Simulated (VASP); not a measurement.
Results of a VASP single-point calculation on TlF (strained database structure)

POSCAR

```
Tl F
 1.0000000000000000
     0.0000000000000000    2.7563566042000001    2.7563566042000001
     2.8911424422000001    0.0000000000000000    2.7563566042000001
     2.8911424422000001    2.7563566042000001    0.0000000000000000
 Tl  F
   1   1
Cartesian
  0.0000000000000000  0.0000000000000000  0.0000000000000000
  2.8911424422000001  2.7563566042000001  2.7563566042000001
```

```
gap between bands v and c : 2.43 eV
least direct gap          : 2.43 eV
```

Band v is the last that the valence electrons fill when counted band by band, and c is the next. Levels in eV from the top of v:

```tsv
point	v−1	v	c	c+1
Γ	-2.63	-2.52	9.86	10.52
X	-2.82	-2.34	4.44	7.26
K	-2.68	-1.08	4.84	4.96
L	-2.33	0.00	2.43	7.64
W	-3.28	-1.04	5.26	5.26
```

Task: Which of these levels of theory gave these results?
A. PBE with spin–orbit coupling
B. LDA
C. PBE0
D. PBEsol
E. HSE06
F. r²SCAN
G. PBE

Result: F.

The INCAR was:

```
NELM = 120
PREC = Accurate
LASPH = .TRUE.
SIGMA = 0.01
METAGGA = R2SCAN
ISMEAR = 0
ISIF = 2
IBRION = -1
ENCUT = 520
NBANDS = 17
NSW = 0
LREAL = .FALSE.
LWAVE = .FALSE.
EDIFF = 1E-7
ALGO = Normal
LCHARG = .FALSE.
```

Cost: the r2SCAN single point behind this (2 atoms in its input) took 2.4 min on one MPI rank of Intel Xeon Platinum 8488C. Command: `mpirun -np 1 vasp_std`. The host was shared with other jobs.
